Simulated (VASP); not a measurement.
# In16NO23 (a cell with a defect) in VASP: single point with LDA

Aim: the single point of In16NO23 (a cell with a defect) with LDA.

Everything below comes from runs of VASP 6.6.1. Logs are shortened: lines on timing, memory, paths and dates and some standing lists are left out, and cuts for length are marked.

## (1) The cell of the first run

The cell holds a defect, 40 atoms: a = 8.910 Å, b = 8.910 Å, c = 8.910 Å, α = 109.47°, β = 109.47°, γ = 109.47°.

## (2) Single point, LDA, collinear spin, ferromagnetic start

Input file INCAR:

```
ALGO = Normal
EDIFF = 1E-6
ENCUT = 520
GGA_COMPAT = F
ISIF = 2
ISMEAR = -1
ISPIN = 2
LASPH = T
LCHARG = F
LORBIT = 11
LREAL = Auto
LWAVE = F
MAGMOM = 0 0 0 0 0 0 0 0 0.01 0 0 0 0 0 0 0 0.58 0.01 0.01 0 0.01 0 0.04 0.01 0.02 0.01 0.01 0.01 0 0.07 0.08 0 0 0 0 0 0.01 0.05 0.01 0.01
NBANDS = 206
NELM = 200
NUPDOWN = 1.0
PREC = Accurate
SIGMA = 0.01
```

Input file KPOINTS:

```
Automatic mesh
0
Gamma
  1 1 1
  0.25 0.25 0.25
```

Input file POSCAR:

```
In16NO23
1.0
   -5.1442825144      5.1442825144      5.1442825144
    5.1442825144     -5.1442825144      5.1442825144
    5.1442825144      5.1442825144     -5.1442825144
In N O
16 1 23
Direct
    0.2814487636      0.5317488268      0.7487695666
    0.7168634785      0.4667759231      0.2491649581
    0.0006115082      0.5001262360     -0.0000654164
   -0.0004804220     -0.0002279538      0.4986030733
    0.7493339768      0.2840875880      0.5324949728
    0.2492857700      0.7176369703      0.4688031706
    0.7845699486      0.0358882038      0.7499993372
    0.2168899310      0.9679614765      0.2499418291
    0.5333876200      0.7497352218      0.2781719457
    0.7498092181      0.7823877525      0.0316373959
    0.4982631390     -0.0006956999     -0.0014245173
    0.4997245547      0.5014836659      0.5002505301
    0.2494772645      0.2164871230      0.9653052341
    0.4661623783      0.2495441391      0.7156173502
    0.9657029044      0.2496131155      0.2168796267
    0.0323680565      0.7500778461      0.7828804952
    0.5337733449      0.7754704249      0.5548561489
    0.7724532550      0.5427247457      0.5346050677
    0.5075011588      0.2356691005      0.9630924244
    0.7721649170      0.7276271993      0.2629764410
    0.2231198769      0.4508589325      0.4645500638
    0.2718813337      0.0091366212      0.0444225318
    0.4560500995      0.4659077424      0.2258538233
    0.9577657699      0.7283082778      0.9929069406
    0.7342674985      0.2278282226      0.2702125289
    0.9651132606      0.5087200250      0.2356976749
    0.2338628385      0.9641067586      0.5052245940
    0.0425151727      0.2709774454      0.0069357929
    0.0353812664      0.4912860839      0.7644733608
    0.7265856827      0.9914475431      0.9566207364
    0.2746942946      0.7370988361      0.2274291622
    0.9940369336      0.9573665805      0.7273179711
    0.7288164457      0.2664625089      0.7712287857
    0.2612927099      0.7714245313      0.7294430837
    0.2271609349      0.2709817129      0.7348805460
    0.4917437969      0.7633784433      0.0338124833
    0.0058204654      0.0419524630      0.2693279468
    0.7612258232      0.0341330740      0.4866454091
    0.5435481959      0.5349801228      0.7729189520
    0.4634490981      0.2301031271      0.4557404480
```

Potentials or basis: VASP PAW LDA potentials, release 64 (In_d, N, O).

On the command line:

```bash
$ cat potpaw_LDA.64/In_d/POTCAR potpaw_LDA.64/N/POTCAR potpaw_LDA.64/O/POTCAR > POTCAR
$ mpirun -np 1 vasp_std > vasp.out
```

OUTCAR:

```text
EDIFF = 1E-6
   ENCUT = 520
   ISIF = 2
   ISMEAR = -1
   ISPIN = 2
   LASPH = T
   LORBIT = 11
   LREAL = Auto
   NELM = 200
   NUPDOWN = 1.0
   PREC = Accurate

 ion  position               nearest neighbor table
   1  0.281  0.532  0.749-  35 2.16  29 2.16  21 2.20  36 2.23  34 2.26  39 2.26  12 3.40  11 3.41
                             6 3.41  14 3.42  16 3.43  10 3.43   9 3.87   4 3.88   3 3.88  13 3.89
   2  0.717  0.467  0.249-  20 2.16  26 2.17  18 2.23  19 2.23  25 2.25  23 2.26  11 3.41  15 3.41
                            12 3.42   5 3.42   9 3.42  13 3.43   3 3.89   4 3.89   6 3.89  10 3.90
   3  0.001  0.500  1.000-  29 2.20  24 2.21  26 2.21  33 2.21  28 2.21  31 2.22   7 3.39  16 3.41
                            15 3.41   5 3.41   8 3.41   6 3.42   1 3.88   9 3.88  13 3.88  10 3.88
   4  1.000  1.000  0.499-  27 2.20  32 2.21  35 2.21  20 2.21  37 2.21  38 2.22   9 3.40   8 3.40
                             7 3.40  14 3.40  13 3.40  10 3.41  15 3.88   6 3.88   1 3.88   2 3.89
   5  0.749  0.284  0.532-  25 2.17  38 2.17  29 2.23  40 2.23  18 2.24  33 2.25  12 3.41   3 3.41
                             7 3.41  16 3.42   2 3.42  14 3.42  11 3.89  15 3.89   1 3.89   8 3.90
   6  0.249  0.718  0.469-  34 2.17  27 2.17  17 2.20  26 2.23  31 2.29  21 2.30  12 3.40   1 3.41
                             3 3.42  15 3.43   8 3.44   9 3.48  11 3.86   4 3.88  16 3.88  14 3.89
   7  0.785  0.036  0.750-  17 2.16  30 2.19  33 2.23  28 2.24  32 2.25  38 2.28   3 3.39   4 3.40
                            13 3.41   5 3.41  15 3.42   9 3.46  14 3.90  12 3.90  11 3.90  16 3.91
   8  0.217  0.968  0.250-  22 2.16  40 2.16  37 2.23  27 2.24  31 2.24  24 2.25   4 3.40   3 3.41
                            14 3.41  10 3.42  16 3.42   6 3.44  11 3.88  12 3.89   5 3.90  15 3.90
   9  0.533  0.750  0.278-  36 2.14  31 2.15  38 2.22  23 2.22  20 2.24  17 2.40  10 3.39   4 3.40
[... 37 lines left out ...]
  39  0.544  0.535  0.773-  10 2.15  14 2.22  12 2.22   1 2.26
  40  0.463  0.230  0.456-   8 2.16  12 2.21   5 2.23  14 2.25

  LATTYP: Found a body centered cubic cell.
 ALAT       =    10.2885650288

  Lattice vectors:

 A1 = (  -5.1442825144,   5.1442825144,   5.1442825144)
 A2 = (   5.1442825144,  -5.1442825144,   5.1442825144)
 A3 = (   5.1442825144,   5.1442825144,  -5.1442825144)

Analysis of symmetry for initial positions (statically):
=====================================================================
 Subroutine PRICEL returns:
 Original cell was already a primitive cell.

 Routine SETGRP: Setting up the symmetry group for a
 body centered cubic supercell.

 Subroutine GETGRP returns: Found  1 space group operations
 (whereof  1 operations were pure point group operations)
 out of a pool of 48 trial point group operations.

The static configuration has the point symmetry C_1 .

Analysis of symmetry for dynamics (positions and initial velocities):
=====================================================================
 Subroutine PRICEL returns:
 Original cell was already a primitive cell.

 Routine SETGRP: Setting up the symmetry group for a
 body centered cubic supercell.

 Subroutine GETGRP returns: Found  1 space group operations
 (whereof  1 operations were pure point group operations)
 out of a pool of 48 trial point group operations.

The dynamic configuration has the point symmetry C_1 .

Analysis of structural, dynamic, and magnetic symmetry:
=====================================================================
 Subroutine PRICEL returns:
 Original cell was already a primitive cell.

 Routine SETGRP: Setting up the symmetry group for a
 body centered cubic supercell.

 Subroutine GETGRP returns: Found  1 space group operations
 (whereof  1 operations were pure point group operations)
 out of a pool of 48 trial point group operations.

The overall configuration has the point symmetry C_1 .

 Subroutine INISYM returns: Found  1 space group operations
 (whereof  1 operations are pure point group operations),
 and found     1 'primitive' translations

----------------------------------------------------------------------------------------

                                     Primitive cell

  volume of cell :     544.5458

  direct lattice vectors                    reciprocal lattice vectors
    -5.144282514  5.144282514  5.144282514     0.000000000  0.097195284  0.097195284
     5.144282514 -5.144282514  5.144282514     0.097195284  0.000000000  0.097195284
     5.144282514  5.144282514 -5.144282514     0.097195284  0.097195284  0.000000000

[... 126 lines left out ...]
   PREC   = accura    normal or accurate (medium, high low for compatibility)
   ISTART =      0    job   : 0-new  1-cont  2-samecut
   ICHARG =      2    charge: 1-file 2-atom 10-const
   ISPIN  =      2    spin polarized calculation?
   LNONCOLLINEAR =      F non collinear calculations
   LSORBIT =      F    spin-orbit coupling
   LASPH  =      T    aspherical Exc in radial PAW
   ENCUT  =  520.0 eV  38.22 Ry    6.18 a.u.  16.57 16.57 16.57*2*pi/ulx,y,z
   NELM   =    200;   NELMIN=  2; NELMDL= -5     # of ELM steps
   EDIFF  = 0.1E-05   stopping-criterion for ELM
   LREAL  =      T    real-space projection
   EDIFFG = 0.1E-04   stopping-criterion for IOM
   NSW    =      0    number of steps for IOM
   IBRION =     -1    ionic relax: 0-MD 1-quasi-New 2-CG
   NFREE  =      0    steps in history (QN), initial steepest desc. (CG)
   ISIF   =      2    stress and relaxation
   ISYM   =      2    0-nonsym 1-usesym 2-fastsym
   POTIM  = 0.5000    time-step for ionic-motion
   TEBEG  =    0.0;   TEEND  =   0.0 temperature during run
   PSTRESS=    0.0 pullay stress
   NELECT =     351.0000    total number of electrons
   NUPDOWN=       1.0000    fix difference up-down
   EMIN   =  10.00;   EMAX   =-10.00  energy-range for DOS
   EFERMI =   0.00;   METHOD = LEGACY
   ISMEAR =    -1;   SIGMA  =   0.01  broadening in eV -4-tet -1-fermi 0-gaus
   EFERMI_NEDOS =   21; number of points for ismear=-14 and -15
   IALGO  =     38    algorithm
   IMIX   =      4    mixing-type and parameters
     AMIX     =   0.40;   BMIX     =  1.00
     AMIX_MAG =   1.60;   BMIX_MAG =  1.00
  volume/ion in A,a.u.               =      13.61        91.87
  Fermi-wavevector in a.u.,A,eV,Ry     =   1.414162  2.672378 27.209655  1.999853
  Thomas-Fermi vector in A             =   2.535732
   LORBIT       =     11    0 simple, 1 ext, 2 COOP (PROOUT), +10 PAW based schemes
   GGA     = CA    functional components
   LHFCALC =     F    Hartree Fock is set to
   AEXX    =    0.0000 exact exchange contribution
   IVDW    =     0    specifies the selected vdW correction
   LEPSILON=     F    determine dielectric tensor
   LRPA    =     F    only Hartree local field effects (RPA)
 spin polarized calculation
  energy-cutoff  :      520.00
  volume of cell :      544.55
 maximum number of plane-waves:     14672
 NGX is ok and might be reduce to    70
   NGX = 33   NGY = 33   NGZ = 33

 number of electron     350.9999948 magnetization       0.9999978

 Free energy of the ion-electron system (eV)
  ---------------------------------------------------
  ext. energy  EPLUGINS =         0.00000000
  ---------------------------------------------------
  free energy    TOTEN  =      -253.50011008 eV

  energy without entropy =     -253.50011007  energy(sigma->0) =     -253.50011008

 E-fermi :   5.1781     XC(G=0): -11.3037

 val. band max:        5.0053424038   @ k =   0.2500   0.2500   0.2500
 cond. band min:       5.3508183980   @ k =   0.2500   0.2500   0.2500
 fundamental gap:      0.3454759942
 Fermi energy:         5.0887894766

 spin component 1

 k-point     1 :       0.2500    0.2500    0.2500
  band No.  band energies     occupation
      1     -12.3626      1.00000
      2     -12.3367      1.00000
      3     -12.3204      1.00000
      4     -12.2444      1.00000
      5     -11.9600      1.00000
      6     -11.9402      1.00000
[... 179 lines left out ...]
    186      10.2704      0.00000
    187      10.3090      0.00000
 Fermi energy:         5.1780786991

 spin component 2

 k-point     1 :       0.2500    0.2500    0.2500
  band No.  band energies     occupation
      1     -12.3389      1.00000
      2     -12.3209      1.00000
      3     -12.3078      1.00000
      4     -12.2164      1.00000
      5     -11.9421      1.00000
      6     -11.9175      1.00000
[... 179 lines left out ...]
    186      10.3113      0.00000
    187      10.3375      0.00000
 [bands above 187 left out]

------------------------ aborting loop because EDIFF is reached ----------------------------------------

  FORCE on cell =-STRESS in cart. coord.  units (eV):
  Direction    XX          YY          ZZ          XY          YZ          ZX
  --------------------------------------------------------------------------------------
  -------------------------------------------------------------------------------------
  Total      -31.1256648    -32.1586187    -30.2065203     -0.2022021     -0.5785802     -0.9931306
  in kB      -91.5787672    -94.6179520    -88.8744357     -0.5949245     -1.7023143     -2.9220155
  external PRESSURE =     -91.6903850 kB  Pullay stress =       0.0000000 kB

 VOLUME and BASIS-vectors are now :
 -----------------------------------------------------------------------------
  energy-cutoff  :      520.00
  volume of cell :      544.55
      direct lattice vectors                 reciprocal lattice vectors
    -5.144282514  5.144282514  5.144282514     0.000000000  0.097195284  0.097195284
     5.144282514 -5.144282514  5.144282514     0.097195284  0.000000000  0.097195284
     5.144282514  5.144282514 -5.144282514     0.097195284  0.097195284  0.000000000

 POSITION                                       TOTAL-FORCE (eV/Angst)
 -----------------------------------------------------------------------------------
      5.13950      2.56427      0.33144        -0.022026     -0.023458      0.051611
     -0.00475      2.56830      4.80720         0.016868     -0.015952     -0.044065
      7.71359      2.57430     -2.56801        -0.012269     -0.014561      0.003633
      2.56625      2.56366      7.71997         0.002212      0.006937     -0.003614
      0.34595      5.13266      2.57691         0.043776      0.003750     -0.000224
      4.82099      0.00233      2.56247        -0.032319      0.065146      0.031707
[... 32 lines left out ...]
      3.93204      4.02019      1.57214         0.023528     -0.083360     -0.098472
      1.14406      3.54486      1.22337         0.116388      0.078294     -0.021295
 -----------------------------------------------------------------------------------
    total drift:                                0.005530     -0.068915     -0.006331

  FREE ENERGIE OF THE ION-ELECTRON SYSTEM (eV)
  ---------------------------------------------------
  free  energy   TOTEN  =      -253.5001100830 eV

  energy  without entropy=     -253.5001100714  energy(sigma->0) =     -253.50011008

 total charge

# of ion       s       p       d       tot
------------------------------------------
    1        0.655   0.635  10.039  11.328
    2        0.655   0.630  10.035  11.320
    3        0.653   0.629  10.043  11.325
    4        0.653   0.629  10.044  11.326
    5        0.655   0.631  10.035  11.321
    6        0.671   0.653  10.035  11.359
[... 32 lines left out ...]
   39        1.556   3.395   0.000   4.951
   40        1.556   3.394   0.000   4.950
--------------------------------------------------
tot         47.601  90.482 160.581 298.664

 magnetization (x)

# of ion       s       p       d       tot
------------------------------------------
    1       -0.000  -0.000  -0.000  -0.000
    2       -0.001  -0.001   0.001  -0.001
    3       -0.001   0.000   0.001   0.001
    4       -0.001  -0.000   0.000  -0.000
    5       -0.001  -0.000   0.001   0.000
    6       -0.005  -0.004   0.001  -0.008
[... 32 lines left out ...]
   39        0.000   0.012   0.000   0.012
   40        0.000   0.005   0.000   0.005
--------------------------------------------------
tot         -0.011   0.719   0.035   0.743
```

Run time: 17 min. Hardware: 1 thread of Intel Xeon 8259CL, shared host; peak memory 0.67 GiB.

What came out:

```yaml
Free_energy: -253.5001 eV
Pressure: -9.2 GPa
Largest_force: 0.204 eV/Å
Net_moment: 1.00 μB per cell
Site_moments: In -0.00, +0.00, -0.01, +0.02 (each value once); N +0.43; O +0.01, +0.00, +0.03, +0.06, +0.07, -0.00, +0.04 (each value once) μB
Valence_electrons_inside_the_program's_atomic_spheres: In 11.33, 11.32, 11.36, 11.34 (each value once); N 3.54; O 4.95, 4.94, 4.96 (each value once)
```

Forces on the atoms (eV/Å):
```
In  -0.022 -0.023  0.052
In   0.017 -0.016 -0.044
In  -0.012 -0.015  0.004
In   0.002  0.007 -0.004
In   0.044  0.004  0.000
In  -0.032  0.065  0.032
In  -0.021 -0.031 -0.008
In   0.009 -0.013 -0.043
In   0.041  0.069 -0.018
In   0.036 -0.017 -0.006
In  -0.005 -0.009 -0.016
In   0.060  0.004  0.031
In  -0.048 -0.009 -0.006
In   0.004 -0.050  0.013
In   0.017 -0.014  0.000
In   0.000  0.053  0.011
N   -0.175 -0.097  0.040
O   -0.108  0.035 -0.107
O    0.083 -0.008 -0.107
O    0.099 -0.090 -0.013
O    0.081 -0.032  0.069
O   -0.110 -0.078 -0.013
O   -0.074  0.090  0.078
O    0.015  0.120  0.088
O    0.009 -0.115  0.095
O   -0.107  0.089 -0.013
O   -0.013 -0.124  0.078
O   -0.019 -0.124 -0.096
O    0.109 -0.074  0.014
O    0.131  0.106 -0.010
O    0.076 -0.036 -0.110
O    0.091  0.033  0.128
O   -0.075 -0.013  0.119
O    0.010  0.118 -0.100
O   -0.115  0.088  0.018
O   -0.068  0.033  0.099
O   -0.086 -0.021 -0.106
O    0.018  0.100 -0.030
O    0.024 -0.083 -0.098
O    0.116  0.078 -0.021
```

Stress tensor (GPa, compression positive):
```
-9.16 -0.06 -0.29
-0.06 -9.46 -0.17
-0.29 -0.17 -8.89
```

Caveat: the k points lie up to 0.86 Å⁻¹ apart, too coarse for converged energies, forces and pressures; spin-orbit coupling is left out, which moves the levels of the heavy elements; the total moment is fixed, so each spin has its own Fermi level and the state may be an excited one.
